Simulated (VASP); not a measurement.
# HfO2 (Fm-3m) under a change of volume

How do the elastic response and the band edges of HfO2 follow a change of volume?

Program: VASP 6.6.1. Level of theory: PBEsol; plane waves and PAW (Hf_sv_GW, O), in the first sound run; inputs show where later runs differ. Results are calculated unless marked as measured.

Most raw output is cut from this account.

### Step 1. Starting point

The structure is cubic, space group Fm-3m (No. 225). Conventional cell: a = 5.115 Å, b = 5.115 Å, c = 5.115 Å, α = 90.00°, β = 90.00°, γ = 90.00°. Hf has 8 O at 2.21 Å nearest. Nearest to O lie 4 Hf at 2.21 Å. Farther neighbours and most contacts between anions are not listed.

Coordinates:

```
Hf O
1.0
     0.00000    2.55750    2.55750
     2.55750    0.00000    2.55750
     2.55750    2.55750    0.00000
Hf O
1 2
Cartesian
  0.0000 0.0000 0.0000
  1.2788 1.2788 1.2788
  3.8363 3.8363 3.8363
```

### Step 2. Relax the crystal, PBEsol

The series starts from the cell that this level prefers, so that zero strain is near zero stress.

This step took 2 runs in a row; the last is shown.

Level: PBEsol; plane waves and PAW (Hf_sv_GW, O).

File INCAR:

```
SYSTEM = HfO2
PREC = Accurate
ENCUT = 600
EDIFF = 1E-07
NELM = 120
ISMEAR = 0
SIGMA = 0.02
LREAL = .FALSE.
ALGO = Normal
GGA = PS
NBANDS = 18
LASPH = .TRUE.
LORBIT = 11
LWAVE = .FALSE.
LCHARG = .FALSE.
KPAR = 16
IBRION = 2
NSW = 40
ISIF = 3
EDIFFG = -0.005
POTIM = 0.4
```

File POSCAR:

```
HfO2
1.0
    0.0000000000      2.5186470720      2.5186470720
    2.5186470720      0.0000000000      2.5186470720
    2.5186470720      2.5186470720      0.0000000000
Hf O
1 2
Direct
    0.0000000000      0.0000000000      0.0000000000
    0.2500000000      0.2500000000      0.2500000000
    0.7500000000      0.7500000000      0.7500000000
```

File KPOINTS:

```
Automatic mesh
0
Gamma
10 10 10
0 0 0
```

PAW data sets: Hf_sv_GW and O (PBE family, release 64).

Command:

```sh
> mpirun -np 16 vasp_std
```

Elapsed: 16 s, on 16 MPI ranks of AMD EPYC 7R43, shared host; peak memory 2.8 GiB; 3.8 min of CPU time.

This run gave:

- energy(sigma→0) of the program: -34.3489 eV
- stress, compression positive: xx, yy, zz 0.05, 0.05, 0.05 GPa
- volume: 31.954 Å³
- ionic steps: 1

### Step 3. Relax at fixed volume, PBEsol

One member in full: the volume is scaled by 0.94, and shape and atoms relax at that volume.

Level: PBEsol; plane waves and PAW (Hf_sv_GW, O).

INCAR: that of step 2 with these lines changed.

```diff
@@ -15,7 +15,7 @@
 LCHARG = .FALSE.
-KPAR = 16
+KPAR = 4
 IBRION = 2
 NSW = 40
-ISIF = 3
-EDIFFG = -0.005
+ISIF = 4
+EDIFFG = -0.004
 POTIM = 0.4
```

File POSCAR:

```
HfO2
1.0
    0.0000000000      2.4672316845      2.4672316845
    2.4672316845      0.0000000000      2.4672316845
    2.4672316845      2.4672316845      0.0000000000
Hf O
1 2
Direct
    0.0000000000      0.0000000000      0.0000000000
    0.2500000000      0.2500000000      0.2500000000
    0.7500000000      0.7500000000      0.7500000000
```

KPOINTS is that of step 2.

Command:

```sh
> mpirun -np 4 vasp_std
```

The job ended after 28 s (4 MPI ranks; peak memory 0.59 GiB; 100 s of CPU time).

This run gave:

| Property | Result |
| --- | --- |
| energy(sigma→0) of the program | -34.2329 eV |
| stress, compression positive | xx, yy, zz 19.41, 19.41, 19.41 GPa |
| ionic steps | 1 |

### Step 4. Dielectric response, PBEsol

Linear response gives the dielectric tensors, Born charges and zone-centre modes.

Level: PBEsol; plane waves and PAW (Hf_sv_GW, O).

File INCAR:

```
SYSTEM = HfO2
PREC = Accurate
ENCUT = 600
EDIFF = 1E-08
NELM = 120
ISMEAR = 0
SIGMA = 0.02
LREAL = .FALSE.
ALGO = Normal
GGA = PS
NBANDS = 18
LASPH = .TRUE.
LWAVE = .FALSE.
LCHARG = .FALSE.
KPAR = 4
LEPSILON = .TRUE.
IBRION = 8
NSW = 1
```

POSCAR is that of step 3.

File KPOINTS:

```
Automatic mesh
0
Gamma
8 8 8
0 0 0
```

Command:

```sh
> mpirun -np 4 vasp_std
```

Wall time 6.1 min (4 MPI ranks); peak memory 1.3 GiB; 23 min of CPU time.

Read from the output:

| Item | Value |
| --- | --- |
| ε∞, diagonal | 5.29, 5.29, 5.29 |

### Step 5. Gap at another level, r2SCAN

The gap is read on the mesh at a level that opens it further.

Level: r2SCAN; plane waves and PAW (Hf_sv_GW, O).

File INCAR:

```
SYSTEM = HfO2
PREC = Accurate
ENCUT = 600
EDIFF = 1E-06
NELM = 100
ISMEAR = 0
SIGMA = 0.02
LREAL = .FALSE.
ALGO = Normal
METAGGA = R2SCAN
LASPH = .TRUE.
NBANDS = 16
LWAVE = .FALSE.
LCHARG = .FALSE.
KPAR = 4
```

POSCAR is that of step 4.

KPOINTS is that of step 4.

Command:

```sh
> mpirun -np 4 vasp_std
```

Run time: 60 s. Hardware: 4 MPI ranks; peak memory 0.55 GiB.

This run gave:

- energy(sigma→0) of the program: -71.0795 eV
- stress, compression positive: xx, yy, zz 22.14, 22.14, 22.14 GPa

The run ends at a pressure of 22.14 GPa.

### Step 6. Gap at another level, TB-mBJ

Level: TB-mBJ; plane waves and PAW (Hf_sv_GW, O).

INCAR: that of step 5 with these lines changed.

```diff
@@ -4,3 +4,3 @@
 EDIFF = 1E-06
-NELM = 100
+NELM = 150
 ISMEAR = 0
@@ -9,3 +9,3 @@
 ALGO = Normal
-METAGGA = R2SCAN
+METAGGA = MBJ
 LASPH = .TRUE.
```

POSCAR is that of step 5.

KPOINTS is that of step 5.

Command:

```sh
> mpirun -np 4 vasp_std
```

Run time: 79 s. Hardware: 4 MPI ranks; peak memory 0.58 GiB; 5.1 min of CPU time.

### Step 7. Gap at another level, HSE06

Level: HSE06; plane waves and PAW (Hf_sv_GW, O).

File INCAR:

```
SYSTEM = HfO2
PREC = Accurate
ENCUT = 600
EDIFF = 1E-05
NELM = 100
ISMEAR = 0
SIGMA = 0.02
LREAL = .FALSE.
ALGO = Normal
LHFCALC = .TRUE.
AEXX = 0.25
GGA = PE
HFSCREEN = 0.2
LASPH = .TRUE.
NBANDS = 16
PRECFOCK = Fast
LWAVE = .FALSE.
LCHARG = .FALSE.
KPAR = 4
```

POSCAR is that of step 6.

File KPOINTS:

```
Automatic mesh
0
Gamma
5 5 5
0 0 0
```

Command:

```sh
> mpirun -np 4 vasp_std
```

The job ended after 4.3 min (4 MPI ranks; peak memory 0.91 GiB).

This run gave:

* energy(sigma→0) of the program: -38.9510 eV

### Step 8. All members

Hybrid runs start from orbitals of a short PBEsol run, not shown.

The other members went through these steps as far as the tables show, with the same cutoff and, step by step, the same mesh; 38 runs are not shown. The session took 6.5 core hours (wall time by ranks) on a shared machine.

The dielectric columns come from linear-response runs at PBEsol on a mesh of 8×8×8, run where the gap exceeds a picked 1.2 eV.

```
volume over the relaxed volume  volume (Å³/atom)  pressure (GPa)  energy above the unstrained row (meV/atom)  gap on the mesh, PBEsol (eV)  ε∞ (mean)  static ε (mean)  largest Born charge, mean of the diagonal (e)  lowest optical mode (cm⁻¹)  highest mode without LO–TO splitting (cm⁻¹)
                         0.940            10.012          19.410                                      38.653                         3.847      5.292           24.886                                          5.593                     310.666                                      644.092
                         0.960            10.225          12.257                                      17.047                         3.796      5.297           27.320                                          5.580                     289.319                                      624.044
                         0.980            10.438           5.830                                       4.476                         3.747      5.305           30.329                                          5.569                     267.796                                      604.276
                             1            10.652           0.053                                       0.000                         3.697      5.316           34.072                                          5.560                     246.552                                      585.635
                         1.020            10.864          -5.144                                       2.839                         3.649      5.329           39.112                                          5.551                     225.405                                      568.188
                         1.040            11.078          -9.813                                      12.253                         3.601      5.345           45.666                                          5.544                     203.935                                      551.171
                         1.060            11.291         -14.015                                      27.559                         3.553      5.364           54.928                                          5.538                     181.491                                      534.538
```

A cubic of the pressure in ln(V/V₀) through all rows has the slope −B at V₀: B = 274 GPa, and its curvature gives B′ = 4.3.

Gaps at r2SCAN, read on its mesh alone:

```
volume over the relaxed volume  gap (eV)
                         0.940     4.508
                         0.960     4.450
                         0.980     4.391
                             1     4.334
                         1.020     4.277
                         1.040     4.221
                         1.060     4.165
```

Gaps at TB-mBJ, read on its mesh alone:

```
volume over the relaxed volume  gap (eV)
                         0.940     5.996
                         0.960     5.941
                         0.980     5.883
                             1     5.825
                         1.020     5.768
                         1.040     5.709
                         1.060     5.651
```

Gaps at HSE06, read on its mesh alone, with one row partly withheld:

```
volume over the relaxed volume  gap (eV)
                         0.940     5.961
                         0.960         ?
                         0.980     5.845
                             1     5.786
                         1.020     5.728
                         1.040     5.665
                         1.060     5.593
```

### Step 9. Fit and prediction

The quantity to fit is the gap at HSE06: 5.961, 5.845, 5.786, 5.728, 5.665, 5.593 eV in the rows shown.

A least-squares parabola through the 6 rows shown, with u the logarithm of the volume ratio: E = − 4.336 u² − 3.049 u + 5.788 (eV), r.m.s. residual 0.0022 eV.

For the withheld row, u = -0.04082, the fit gives 5.9050 eV.

### Step 10. The withheld row

The calculation gives 5.9034 eV, so the prediction is 0.0016 eV too high, within twice the residual of the fit.

### Step 11. Outcome

| Property | Result |
| --- | --- |
| bulk modulus | 274 GPa |
| gap of the unstrained cell, r2SCAN | 4.33 eV |
| gap of the unstrained cell, TB-mBJ | 5.83 eV |
| gap of the unstrained cell, HSE06 | 5.79 eV, about 0.3 eV too wide by its mesh |
| dE/d ln V of the gap, HSE06 | -3.05 eV |
| error of the predicted row | 1.6 meV |

**Reading.** The slope of the energy gives 0.51 GPa at the relaxed volume where the pressure column has 0.05 GPa, a mark of the finite basis. The electronic dielectric constant goes from 5.29 at 0.94 to 5.36 at 1.06 of the relaxed volume; d ln / d ln V = 0.11. The static dielectric constant goes from 24.9 at 0.94 to 54.9 at 1.06 of the relaxed volume; d ln / d ln V = 6.51. The highest mode without LO–TO splitting (cm⁻¹) goes from 644 at 0.94 to 535 at 1.06 of the relaxed volume; d ln / d ln V = -1.55; the highest mode need not be the same one at all volumes. The HSE06 mesh misses a band edge: at PBEsol it gives a gap 0.32 eV over that of the finer mesh, so the HSE06 gaps are likely too wide by about as much. The small cell hides instabilities at the zone boundary, such as that of this cubic phase. r2SCAN opens gaps somewhat over GGA but leaves them below measured values as a rule. TB-mBJ is a potential fitted for gaps; it has no energy functional, so its total energies and forces mean nothing, and its bands tend to come out too narrow. HSE06 ran on a coarser mesh than the semilocal levels. Temperature, zero-point motion and excitons are left out.

[Lines on the potential files, build, host, timing and source positions are cut from VASP's logs without a mark.]

[Logs are printed without paths, hosts, clocks, repeated set-up lines and the standing remarks that a program may print on its own settings, such as how far it seeks lower states.]

[Hosts, paths, dates, database ids (printed as entryN), source tags and the programs' standing remarks are cut or masked in the printed files.]

[In band tables of VASP the shares of atoms and orbitals are scaled to a sum of 1 inside the atoms' spheres.]
